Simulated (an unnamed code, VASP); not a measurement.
# Al3GaH12O12 in two plane-wave programs, part 3 of 3

Aim: how closely do two programs agree when they are given the same cell, functional and k mesh? Of the first pair: The structure shown is the start of the unnamed-code relaxation below; VASP solves that cell, so the two are compared at the walk's first step.

VASP 6.6.1 and the unnamed code.

So far. Step 3 (VASP: single point, PBE with D3(BJ), start cell, pair 1): The run ends at a pressure of 7.00 GPa, with forces up to 3.9 eV/Å.

### 6. VASP: single point, PBE with D3(BJ), relaxed cell, pair 2

Level of this step: PBE with D3(BJ); plane waves and PAW (Al, Ga_d, H, O) (VASP).

The same cell, functional, mesh and smearing now go to VASP, with its own data sets.

The input, INCAR:

```
SYSTEM = Al3GaH12O12
PREC = Accurate
ENCUT = 600
EDIFF = 1E-06
NELM = 120
ISMEAR = -1
SIGMA = 0.05
LREAL = .FALSE.
ALGO = Normal
GGA = PE
IVDW = 12
NBANDS = 72
LORBIT = 11
LWAVE = .FALSE.
LCHARG = .FALSE.
ISIF = 2
LASPH = .TRUE.
GGA_COMPAT = .FALSE.
EFERMI = MIDGAP
KPAR = 4
```

The input, POSCAR:

```
Al3GaH12O12
1.0
    5.1075887085      0.0001549627      0.0008542486
    0.0001572957      5.1506828404     -0.0111324606
    0.0012240739     -0.0157153847      7.2955214911
Al Ga H O
3 1 12 12
Direct
    0.7481165927      0.5004031699      0.5004010771
    0.2483216182      0.0016206284      0.4998089647
    0.7522152804      0.4990799327      0.0006771299
    0.2525805893      0.0014445502      0.9992041882
    0.5850678587      0.1688777024      0.7000611237
    0.0814060300      0.3355299870      0.2996035886
    0.4198436839      0.6616124380      0.7959376540
    0.9136186367      0.8306368502      0.2042500187
    0.2142595040      0.4641004545      0.0200035237
    0.7192989901      0.0391892014      0.9808842955
    0.7876258972      0.9579620201      0.4780294287
    0.2874322822      0.5436003703      0.5217146818
    0.0338496363      0.2089746725      0.7499852576
    0.5365007961      0.2966916911      0.2485372459
    0.9619272676      0.7050241292      0.7458032368
    0.4655668098      0.7948487412      0.2560214966
    0.5730572783      0.1829489675      0.5638312403
    0.0727965423      0.3197394154      0.4359459154
    0.4274480012      0.6682901452      0.9330418756
    0.9143424807      0.8190298075      0.0672115695
    0.5967264548      0.1781080631      0.9373035546
    0.0823403322      0.3334773009      0.0631941066
    0.4155439120      0.6799379415      0.5603357710
    0.9154710524      0.8208698844      0.4402468387
    0.1258186980      0.0409662874      0.7438674904
    0.6313490853      0.4628811212      0.2505012926
    0.8677762649      0.5385524743      0.7495232919
    0.3730934245      0.9626540526      0.2562621421
```

The input, KPOINTS:

```
Automatic mesh
0
Gamma
2 2 2
0 0 0
```

PAW data sets: Al, Ga_d, H and O (PBE family, release 64).

The run is started by

```
$ mpirun -np 4 vasp_std
```

Output:

```text
[banner, memory and clock lines left out]
running    4 mpi-ranks, on    1 nodes
[...]
[... a notice as in an earlier step ...]

 LDA part: xc-table for (Slater+PW92), standard interpolation
 POSCAR, INCAR and KPOINTS ok, starting setup
[...]
entering main loop
       N       E                     dE             d eps       ncg     rms          rms(c)
DAV:   1     0.112884167158E+04    0.11288E+04   -0.55169E+04  1264   0.185E+03
DAV:   2    -0.680190358566E+01   -0.11356E+04   -0.10436E+04  1384   0.527E+02
DAV:   3    -0.167543714116E+03   -0.16074E+03   -0.15850E+03  1320   0.173E+02
DAV:   4    -0.175254005764E+03   -0.77103E+01   -0.76727E+01  1520   0.419E+01
[...]
DAV:  13    -0.159988651070E+03   -0.22446E-04   -0.46152E-05  1336   0.310E-02    0.775E-03
DAV:  14    -0.159988655866E+03   -0.47960E-05   -0.79545E-06  1344   0.144E-02    0.361E-03
DAV:  15    -0.159988656204E+03   -0.33753E-06   -0.79966E-07  1048   0.426E-03
   1 F= -.16325274E+03 E0= -.16325274E+03  d E =0.000000E+00
```

Parts of OUTCAR (step 6):

```text
 Edisp (eV)   -3.26408

  Total      -0.15880    -0.09195    -0.18890    -0.00257     0.00103     0.00290
  in kB      -1.32562    -0.76762    -1.57694    -0.02150     0.00858     0.02419
  external pressure =       -1.22 kB  Pullay stress =        0.00 kB

 POSITION                                       TOTAL-FORCE (eV/Angst)
 -----------------------------------------------------------------------------------
      3.82176      2.56967      3.64576         0.017210     -0.006694     -0.007814
      1.26894      0.00053      3.64656         0.002724      0.014819      0.005068
      3.84209      2.57071      0.00003        -0.005581      0.002104     -0.006993
      1.29130     -0.00822      7.28992        -0.007695     -0.001501     -0.002222
      2.98917      0.85892      5.10593         0.010068     -0.007776      0.093193
      0.41621      1.72351      2.18210         0.008920      0.006004     -0.087575
      2.14547      3.39531      5.79977        -0.004305     -0.002122     -0.080957
      4.66677      4.27528      1.48164        -0.002811      0.012358      0.080956
      1.09445      2.39015      0.14095         0.053120      0.061055     -0.021363
      3.67509      0.18655      7.15624         0.058791     -0.072258      0.020704
      4.02360      4.92677      3.47748        -0.056604      0.067305      0.018935
      1.46881      2.79176      3.80037        -0.068159     -0.076892     -0.015485
      0.17384      1.06458      5.46924        -0.055826      0.079206      0.006125
      2.74058      1.52434      1.81036        -0.057083     -0.082850     -0.000976
[...]
-----------------------------------------------------------------------------------
    total drift:                               -0.000377      0.000348     -0.000442

  FREE ENERGIE OF THE ION-ELECTRON SYSTEM (eV)
  ---------------------------------------------------
  free  energy   TOTEN  =      -163.2527373916 eV

  energy  without entropy=     -163.2527373916  energy(sigma->0) =     -163.25273739

[... 1 part as in an earlier step ...]

[... 2 further parts left out ...]
[key lines of the parts left out:]
E-fermi :   4.6983
```

The run ends at a pressure of -0.12 GPa, with forces up to 0.10 eV/Å.

### 7. Comparison

What differs besides the data sets and the points named for the pairs above, as far as they apply: the cutoff is 420 eV in the unnamed code and 600 eV in VASP; the unnamed code's pressure holds a Pulay correction, VASP's none. Total energies have different zeros and are not compared.

Compared:

| quantity | unnamed code | VASP | difference |
| --- | --- | --- | --- |
| pressure (GPa) | 0.03 | -0.12 | +0.16 |
| gap on the k mesh (eV) | 5.316 | 5.312 | +0.004 |

Forces on 7 of the 28 atoms, those with the largest forces and the largest differences (eV/Å; atoms numbered as in POSCAR):

| atom | unnamed code x, y, z | VASP x, y, z |
| --- | --- | --- |
| H5 | 0.003, -0.001, 0.006 | 0.010, -0.008, 0.093 |
| H10 | 0.002, -0.004, 0.000 | 0.059, -0.072, 0.021 |
| H12 | -0.008, -0.010, 0.004 | -0.068, -0.077, -0.015 |
| H13 | -0.006, 0.002, 0.003 | -0.056, 0.079, 0.006 |
| H14 | -0.005, -0.003, -0.001 | -0.057, -0.083, -0.001 |
| H15 | 0.003, 0.001, -0.003 | 0.054, 0.081, -0.004 |
| H16 | 0.009, -0.007, 0.001 | 0.059, -0.085, -0.002 |

The forces differ by 43 meV/Å r.m.s., where the r.m.s. force is 0.004 eV/Å in the unnamed code and 0.044 eV/Å in VASP: the atoms lie near their places of rest in the unnamed code, so a percentage would say little (all taken over all components). A gap on the mesh is an upper bound, since the band edges may lie between its points.

### 8. Summary of results

| Quantity | Value |
| --- | --- |
| r.m.s. force difference (single point, PBE with D3(BJ), start cell, pair 1) | 5.8 % of the r.m.s. force |
| r.m.s. force difference (single point, PBE with D3(BJ), relaxed cell, pair 2) | 43 meV/Å |

**Reading.** The r.m.s. force difference is 43 meV/Å (single point, PBE with D3(BJ), relaxed cell, pair 2), beyond the 12 meV/Å picked in this series as the mark of a large difference. What causes the difference of the single point, PBE with D3(BJ), start cell, pair 1 pair stays open here. What causes the difference of the single point, PBE with D3(BJ), relaxed cell, pair 2 pair stays open here. How closely two codes agree says nothing of how well the functional describes the real material.

[Lines on the potential files, build, host, timing and source positions are cut from VASP's logs without a mark.]

[Logs are printed without paths, hosts, clocks, repeated set-up lines and the standing remarks that a program may print on its own settings, such as how far it seeks lower states.]

[Hosts, paths, dates, database ids (printed as entryN), source tags and the programs' standing remarks are cut or masked in the printed files.]

[VASP runs that did not converge can be left out without a line of their own.]
